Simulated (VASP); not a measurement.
# Pr (I4/mmm) in VASP: further runs, part 2 of 2

VASP 6.6.1.

## 4. Relaxation of cell and atoms, PBEsol

INCAR reads:

```
PREC = Accurate ; ENCUT = 600
EDIFF = 1E-6 ; ISMEAR = 0
SIGMA = 0.1 ; LREAL = F
LASPH = T ; NELM = 60
ALGO = Normal ; ISIF = 3
LWAVE = F ; LCHARG = F
GGA = PS ; IBRION = 2
NSW = 100 ; EDIFFG = -0.005
```

KPOINTS reads:

```
regular mesh
0
Gamma
  12 12 12
```

POSCAR reads:

```
Pr
1.0
   -2.1944725400      2.1944725400      1.8859478500
    2.1944725400     -2.1944725400      1.8859478500
    2.1944725400      2.1944725400     -1.8859478500
Pr
1
Direct
    0.0000000000      0.0000000000      0.0000000000
```

Potentials or basis: VASP PAW PBE potentials, release 64 (Pr).

The run is started by

```sh
$ cat potpaw_PBE.64/Pr/POTCAR > POTCAR
$ mpirun -np 1 vasp_std > vasp.out
```

OUTCAR:

```text
PREC = Accurate
   ENCUT = 600
   EDIFF = 1E-6
   ISMEAR = 0
   LREAL = F
   LASPH = T
   NELM = 60
   ISIF = 3
   GGA = PS
   IBRION = 2
   NSW = 100
   EDIFFG = -0.005

 ion  position               nearest neighbor table
   1  0.000  0.000  0.000-

  LATTYP: Found a body centered tetragonal cell.
 ALAT       =     4.3889450800
 C/A-ratio  =     0.8594082704

  Lattice vectors:

 A1 = (  -2.1944725400,   2.1944725400,   1.8859478500)
 A2 = (   2.1944725400,  -2.1944725400,   1.8859478500)
 A3 = (   2.1944725400,   2.1944725400,  -1.8859478500)

Analysis of symmetry for initial positions (statically):
=====================================================================
 Subroutine PRICEL returns:
 Original cell was already a primitive cell.

 Routine SETGRP: Setting up the symmetry group for a
 body centered tetragonal supercell.

 Subroutine GETGRP returns: Found 16 space group operations
 (whereof 16 operations were pure point group operations)
 out of a pool of 16 trial point group operations.

The static configuration has the point symmetry D_4h.

Analysis of symmetry for dynamics (positions and initial velocities):
=====================================================================
 Subroutine PRICEL returns:
 Original cell was already a primitive cell.

[... 141 lines left out ...]
 maximum number of plane-waves:      1232
 NGX is ok and might be reduce to    30
   NGX = 15   NGY = 15   NGZ = 15

--------------------------------------- Ionic step        1  -------------------------------------------

 number of electron      13.0000000 magnetization

 Free energy of the ion-electron system (eV)
  ---------------------------------------------------
  ext. energy  EPLUGINS =         0.00000000
  ---------------------------------------------------
  free energy    TOTEN  =        -5.14044832 eV

  energy without entropy =       -5.06673524  energy(sigma->0) =       -5.10359178

 E-fermi :   5.3599     XC(G=0):  -9.8909

 val. band max:        5.3590205443   @ k =  -0.0833  -0.2500   0.0833
 cond. band min:       5.3599281995   @ k =  -0.3333  -0.4167   0.2500
 fundamental gap:      0.0009076552
 Fermi energy:         5.3598847110
[... 731 lines left out ...]
  FREE ENERGIE OF THE ION-ELECTRON SYSTEM (eV)
  ---------------------------------------------------
  free  energy   TOTEN  =        -5.8866313631 eV

  energy  without entropy=       -5.8501264912  energy(sigma->0) =       -5.86837893

[... ionic steps 4 to 26 ...]

--------------------------------------- Ionic step       27  -------------------------------------------

 number of electron      13.0000000 magnetization

------------------------ aborting loop because EDIFF is reached ----------------------------------------
[... 65 lines left out ...]
--------------------------------------- Ionic step       29  -------------------------------------------

 number of electron      13.0000000 magnetization

 Free energy of the ion-electron system (eV)
  ---------------------------------------------------
  ext. energy  EPLUGINS =         0.00000000
  ---------------------------------------------------
  free energy    TOTEN  =        -5.95286793 eV

  energy without entropy =       -5.92497281  energy(sigma->0) =       -5.93892037

 E-fermi :  10.9394     XC(G=0): -12.8187

 val. band max:       10.9380448901   @ k =  -0.4167   0.2500   0.0833
 cond. band min:      10.9487380830   @ k =   0.5000   0.2500   0.0833
 fundamental gap:      0.0106931929
 Fermi energy:        10.9394191360
[... 340 lines left out ...]
  FREE ENERGIE OF THE ION-ELECTRON SYSTEM (eV)
  ---------------------------------------------------
  free  energy   TOTEN  =        -5.9528679332 eV

  energy  without entropy=       -5.9249728100  energy(sigma->0) =       -5.93892037

 reached required accuracy - stopping structural energy minimisation
```

OSZICAR:

```text
N       E                     dE             d eps       ncg     rms          rms(c)
DAV:   1     0.121566480633E+03    0.12157E+03   -0.54000E+03  3260   0.274E+03
DAV:   2     0.346082276515E+01   -0.11811E+03   -0.11713E+03  4960   0.297E+02
DAV:   3    -0.783120314880E+01   -0.11292E+02   -0.11073E+02  4652   0.146E+02
[... 312 lines left out ...]
DAV:   1    -0.595289300213E+01   -0.26486E-04   -0.77019E-04  5486   0.107E+00    0.453E-02
DAV:   2    -0.595288106769E+01    0.11934E-04   -0.26401E-04  6216   0.325E-01    0.466E-02
DAV:   3    -0.595287141987E+01    0.96478E-05   -0.16764E-04  6032   0.247E-01    0.191E-02
DAV:   4    -0.595286827112E+01    0.31488E-05   -0.19918E-05  6106   0.893E-02    0.556E-03
DAV:   5    -0.595286793317E+01    0.33794E-06   -0.10940E-06  2450   0.263E-02
  29 F= -.59528679E+01 E0= -.59389204E+01  d E =-.306995E-05
```

Run time: 23 min. Hardware: 1 thread of AMD EPYC 9R45 (Zen 5), shared host; peak memory 0.26 GiB.

Results:

| Quantity | Value |
| --- | --- |
| Free energy | -5.9529 eV |
| Relaxed volume | 20.11 Å³/atom |
| Relaxed cell | a = 3.000 Å, b = 3.000 Å, c = 3.000 Å, α = 103.85°, β = 103.85°, γ = 121.41° |
| Space group after relaxing (to 0.1 Å) | I4/mmm (No. 139) |
| Energy gained by relaxing | 812.4 meV/atom |
| Ionic steps | 29 |
| Pressure after relaxing | 0.0 GPa |
| Band gap on the k mesh | zero (an odd number of electrons rules out a gap without spin polarisation) |

Step by step:
| step | energy change (eV) | largest force (eV/Å) | pressure (GPa) | volume (Å³) |
| --- | --- | --- | --- | --- |
| 1 | 0.0000 | 0.0000 | -9.31 | 36.33 |
| 2 | -0.5738 | 0.0000 | -7.50 | 26.32 |
| 3 | -0.7462 | 0.0000 | -4.58 | 22.30 |
| 4 | -0.3727 | 0.0000 | 41.38 | 15.53 |
| 5 | -0.7666 | 0.0000 | -2.80 | 21.25 |
| 6 | -0.7845 | 0.0000 | 0.99 | 19.88 |
| 7 | -0.7849 | 0.0000 | 0.03 | 20.16 |
| 8 | -0.8104 | 0.0000 | 1.61 | 19.66 |
| 9 | -0.8111 | 0.0000 | 1.01 | 19.72 |
| 10 | -0.8111 | 0.0000 | 1.07 | 19.73 |
| 11 | -0.8124 | 0.0000 | -0.10 | 20.16 |
| 12 | -0.8124 | 0.0000 | -0.21 | 20.11 |
| 13 | -0.8124 | 0.0000 | -0.04 | 20.05 |
| 14 | -0.8124 | 0.0000 | 0.13 | 20.03 |
| 15 | -0.8124 | 0.0000 | 0.28 | 20.04 |
| 16 | -0.8124 | 0.0000 | 0.30 | 20.07 |
| 17 | -0.8124 | 0.0000 | 0.09 | 20.16 |
| 18 | -0.8123 | 0.0000 | -0.04 | 20.19 |
| 19 | -0.8124 | 0.0000 | -0.30 | 20.17 |
| 20 | -0.8124 | 0.0000 | -0.28 | 20.16 |
| 21 | -0.8124 | 0.0000 | -0.25 | 20.15 |
| 22 | -0.8124 | 0.0000 | -0.22 | 20.11 |
| 23 | -0.8124 | 0.0000 | 0.31 | 20.03 |
| 24 | -0.8124 | 0.0000 | 0.44 | 20.08 |
| 25 | -0.8124 | 0.0000 | 0.08 | 20.10 |
| 26 | -0.8124 | 0.0000 | 0.04 | 20.10 |
| 27 | -0.8124 | 0.0000 | 0.01 | 20.10 |
| 28 | -0.8124 | 0.0000 | 0.09 | 20.10 |
| 29 | -0.8124 | 0.0000 | -0.01 | 20.11 |

Final structure:
```yaml
crystal:
  lattice:
    - [-1.85032, 1.85032, 1.46809]
    - [1.85032, -1.85032, 1.46809]
    - [1.85032, 1.85032, -1.46809]
  atoms:
    - { symbol: Pr, position: [0.00000, 0.00000, 0.00000] }
```

Levels at points of the mesh, in eV from the Fermi level:
| k point | band 4 | band 5 | band 6 | band 7 | band 8 | band 9 | band 10 |
| --- | --- | --- | --- | --- | --- | --- | --- |
| (0.00, 0.00, 0.00) | -14.78 | -1.87 | -0.41 | -0.41 | 0.05 | 0.24 | 0.80 |
| (0.50, 0.00, 0.00) | -16.13 | -2.99 | -1.77 | -0.11 | 0.31 | 0.34 | 0.85 |
| (0.50, 0.50, 0.00) | -15.16 | -1.59 | -0.52 | -0.04 | 0.50 | 0.80 | 0.81 |
| (0.50, 0.50, 0.50) | -16.70 | -4.23 | -2.96 | 0.15 | 0.48 | 0.48 | 0.67 |

Caveat: the volume moved by over 15 % at a fixed basis, so the end points are rough; the PAW data sets were made with another functional, which shifts forces and pressure a little; spin-orbit coupling is left out, which moves the levels of the heavy elements; semilocal functionals describe open f shells poorly, which spoils levels, moments and volumes. Spin polarisation is off, so any magnetic state and its effect on volume and gap are missing.

## 5. The runs side by side

```csv
task,cell,k mesh,cutoff (eV),gap on the mesh (eV),pressure (GPa)
single point,"a = 3.632 Å, angles 105.6, 105.6, 117.4°, 1 atom",6 × 6 × 6,520,none,-9.5
single point,"a = 3.538 Å, angles 105.3, 105.3, 118.2°, 1 atom",12 × 12 × 12,520,none,-9.5
relaxation of cell and atoms,"relaxed from a = 3.632 Å, angles 105.6, 105.6, 117.4°, 1 atom",12 × 12 × 12,600,none,0.0
```

Alike in all rows: level PBEsol; potentials or basis VASP PAW PBE potentials, release 64 (Pr); no spin polarisation; smearing gaussian 0.1 eV.

Caveats: some runs use coarse meshes; the PAW data sets were made with another functional, which shifts forces and pressure a little; spin-orbit coupling is left out, which moves the levels of the heavy elements; semilocal functionals describe open f shells poorly, which spoils levels, moments and volumes; the cell stands under tension (at least some runs); the volume moved by over 15 % at a fixed basis, so the end points are rough (at least some runs).

Total energies depend on the potentials used, so only differences within one code and one set of settings carry meaning.
